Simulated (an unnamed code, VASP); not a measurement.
# Cross-check of HfTe2 between VASP and the unnamed code, part 2 of 2

One calculation is typed for both programs; each brings its own data sets. How far apart do they land? The cell is taken from a series of runs on this material, whose earlier steps may have relaxed, scaled, displaced or heated it; both programs get it as it stands.

VASP 6.6.1 and the unnamed code.

So far: The starting structure; VASP: relaxation of cell and atoms, PBEsol, pair 1; the unnamed code: relaxation of cell and atoms, PBEsol, pair 1; Differences.

## Step 5: VASP: relaxation of cell and atoms, PBEsol, pair 2

Level of this step: PBEsol; plane waves and PAW (Hf_pv, Te) (VASP).

The relaxed volume is the usual yardstick between codes: in a stiff, nearly cubic crystal its relative difference is about their pressure difference at one cell divided by the bulk modulus.

The input, INCAR:

```
SYSTEM = HfTe2
PREC = Accurate
ENCUT = 500
EDIFF = 1E-07
NELM = 120
ISMEAR = 1
SIGMA = 0.2
LREAL = .FALSE.
ALGO = Normal
GGA = PS
NBANDS = 17
LASPH = .TRUE.
LORBIT = 11
LWAVE = .FALSE.
LCHARG = .FALSE.
ISIF = 3
IBRION = 2
NSW = 80
EDIFFG = -0.005
GGA_COMPAT = .FALSE.
NELMIN = 4
```

The input, POSCAR:

```
HfTe2
1.0
    3.8783000000      0.0000000000      0.0000000000
   -1.9391500000      3.3587060000      0.0000000000
    0.0000000000      0.0000000000      6.6120980000
Hf Te
1 2
Direct
    0.0000000000      0.0000000000      0.0000000000
    0.3333334326      0.6666668652      0.2693647311
    0.6666667163      0.3333334326      0.7306352689
```

The input, KPOINTS:

```
Automatic mesh
0
Gamma
9 9 4
0 0 0
```

Potentials, in the order of the species: Hf_pv and Te (PBE family, release 64).

The run is started by

```sh
$ mpirun -np 1 vasp_std
```

Numbers of over 12 decimals in the logs are rounded to 6 here.

What it wrote:

```text
[banner, memory and clock lines left out]
running    1 mpi-ranks, on    1 nodes
[...]
[... a notice as in an earlier step ...]

 LDA part: xc-table for (Slater+PW92), standard interpolation
 POSCAR, INCAR and KPOINTS ok, starting setup
[...]
entering main loop
       N       E                     dE             d eps       ncg     rms          rms(c)
DAV:   1     0.766494691104E+02    0.76649E+02   -0.99300E+03  1518   0.106E+03
DAV:   2    -0.163943003166E+02   -0.93044E+02   -0.91322E+02  1958   0.211E+02
DAV:   3    -0.207547852180E+02   -0.43605E+01   -0.43228E+01  1900   0.377E+01
DAV:   4    -0.208242052352E+02   -0.69420E-01   -0.69396E-01  2108   0.541E+00
[...]
DAV:  13    -0.199951652228E+02   -0.85709E-06   -0.63623E-06  1917   0.148E-02    0.100E-02
DAV:  14    -0.199951649815E+02    0.24133E-06   -0.36711E-07  1711   0.364E-03    0.798E-03
DAV:  15    -0.199951649455E+02    0.35967E-07   -0.16007E-07  1170   0.204E-03
   1 F= -.19995165E+02 E0= -.19994411E+02  d E =-.199952E+02
[... from here on, the cycles between the ionic steps are left out ...]
   2 F= -.19995204E+02 E0= -.19994491E+02  d E =-.390282E-04
   3 F= -.19995286E+02 E0= -.19994556E+02  d E =-.121197E-03
   4 F= -.19995339E+02 E0= -.19994621E+02  d E =-.524967E-04
   5 F= -.19995414E+02 E0= -.19994730E+02  d E =-.127663E-03
   6 F= -.19995444E+02 E0= -.19994755E+02  d E =-.304086E-04
   7 F= -.19995450E+02 E0= -.19994757E+02  d E =-.364879E-04
   8 F= -.19995464E+02 E0= -.19994772E+02  d E =-.132592E-04
 trial-energy change:   -0.000013  1 .order   -0.000014   -0.000022   -0.000007
 step:   0.7964(harm=  0.7964)  dis= 0.00091  next Energy=   -19.995466 (dE=-0.160E-04)
 reached required accuracy - stopping structural energy minimisation
```

From OUTCAR (step 5):

```text
  Total       -0.0051863     -0.0051863     -0.0149948      0.0000000     -0.0000000      0.0000000
  in kB       -0.0969611     -0.0969610     -0.2803372      0.0000000     -0.0000000      0.0000000
  external PRESSURE =      -0.1580864 kB  Pullay stress =       0.0000000 kB

 POSITION                                       TOTAL-FORCE (eV/Angst)
 -----------------------------------------------------------------------------------
      0.00000      0.00000      0.00000         0.000000     -0.000000      0.000000
     -0.00000      2.23831      1.77942        -0.000000     -0.000000     -0.000462
      1.93843      1.11916      4.80440         0.000000      0.000000      0.000462
 -----------------------------------------------------------------------------------
    total drift:                               -0.000000     -0.000285     -0.000000

  FREE ENERGIE OF THE ION-ELECTRON SYSTEM (eV)
  ---------------------------------------------------
  free  energy   TOTEN  =       -19.9954635528 eV

  energy  without entropy=      -19.9933874057  energy(sigma->0) =      -19.99477150

[... 1 part as in an earlier step ...]

[... 3 further parts left out ...]
[key lines of the parts left out:]
E-fermi :   5.8659
```

## Step 6: unnamed code: relaxation of cell and atoms, PBEsol, pair 2

The same cell, functional, mesh and smearing now go to the unnamed code, which takes its cutoff from its data sets.

The cell is taken from a series of runs on this material, whose earlier steps may have relaxed, scaled, displaced or heated it; both programs get it as it stands.

The input, input.yaml:

```yaml
crystal:
  lattice:
    - [3.8783000335, 0.0, 0.0]
    - [-1.9391500168, 3.3587063525, 0.0]
    - [0.0, 0.0, 6.6120979148]
  atoms:
    - { symbol: Hf, position: [0.0, 0.0, 0.0] }
    - { symbol: Te, position: [0.3333333333, 0.6666666667, 0.2693647708] }
    - { symbol: Te, position: [0.6666666667, 0.3333333333, 0.7306352292] }
kpoints:
  mp_grid: { grid: [9, 9, 4] }
hamiltonian:
  xc: pbesol
  pseudopotentials: { kind: paw, paw: { folder: soft_1 }, xc_functional: pbe }
scf:
  occupations: { method: methfessel_paxton, width: 0.2 }
output:
  forces: true
  stress: true
  eigenvalues: true
relax:
  adjacent_minimum: "off"
  f_tol: 0.001
  max_steps: 60
  cell: { stress_tol: 0.01 }
```

The run is started by

```sh
$ dft run input.yaml --threads 4 --pin off --max-ram 12288MiB --backend cpu --events-out ev --progress --plain --runs-dir out
```

What it wrote:

```text
[...]
Crystal: 3 atoms, lattice volume = 86.130 Å³
Basis set: ecut = 420 eV, 1691 PW (Γ), exchange–correlation on 54×54×90 points (8 copies of the dense FFT grid, shifted against one another)
Bands: 35, of which v1, the nominal top of the filled ones, is band 29 counted from 1 (28 counted from 0)
Symmetry: 12 space group operations
[...]
k-points: 43 of 324
[...]
--- Relaxed structure (4 steps of the walk, 3 accepted, 1 SCFs on fresh bases) ---
[...]
cell:  # Å, volume = 85.8768 Å³
    - [3.879880, 2.8879287851720593e-11, 0]
    - [-1.939940, 3.360074, -4.151147989754677e-19]
    - [0, -8.172133579494937e-19, 6.587322]
  atoms:
    - { symbol: Hf, position: [0, 0, 0] }
    - { symbol: Te, position: [0.333333, 0.666667, 0.270093] }
    - { symbol: Te, position: [0.666667, 0.333333, 0.729907] }
[key lines of the parts left out:]
SCF converged after 6 iterations
Free energy (F): -29404.441283 eV
Fermi energy:    11.498203 eV
P = ⅓ Tr σ = 0.0034 GPa (0.034 kbar)
```

Wall time 9.4 s (4 threads of Arm Neoverse V2, shared host); peak memory 0.53 GiB.

## Step 7: Comparison

What differs besides the data sets and the points named for the pairs above, as far as they apply: the data sets hold 58 valence electrons in the unnamed code (on its PAW soft_1 files) and 22 in VASP. Total energies have different zeros and are not compared.

The two programs side by side:

| quantity | unnamed code | VASP | difference |
| --- | --- | --- | --- |
| volume (Å³) | 85.88 | 85.70 | +0.21 % |
| edge a after relaxation, in the typed setting (Å) | 3.880 | 3.877 | +0.08 % |
| edge c after relaxation, in the typed setting (Å) | 6.587 | 6.584 | +0.05 % |

## Step 8: Summary of results

```json
{
  "difference in volume (relaxation of cell and atoms, PBEsol, pair 1)": "0.41 %",
  "difference in volume (relaxation of cell and atoms, PBEsol, pair 2)": "0.21 %"
}
```

**Reading.** The difference in volume is 0.41 % (relaxation of cell and atoms, PBEsol, pair 1), within the 1.2 % picked in this series as the mark of a large difference, as far as the stopping tolerances let one tell. The data sets hold unlike numbers of valence electrons (58 in the unnamed code and 22 in VASP), so part of the differences may come from the potentials. Such differences can come from data sets, numerical settings and the points named under the comparisons, not from the functional's error against experiment.

[Lines on the potential files, build, host, timing and source positions are cut from VASP's logs without a mark.]

[Logs are printed without paths, hosts, clocks, repeated set-up lines and the standing remarks that a program may print on its own settings, such as how far it seeks lower states.]

[Hosts, paths, dates, database ids (printed as entryN), source tags and the programs' standing remarks are cut or masked in the printed files.]

[VASP runs that did not converge can be left out without a line of their own.]
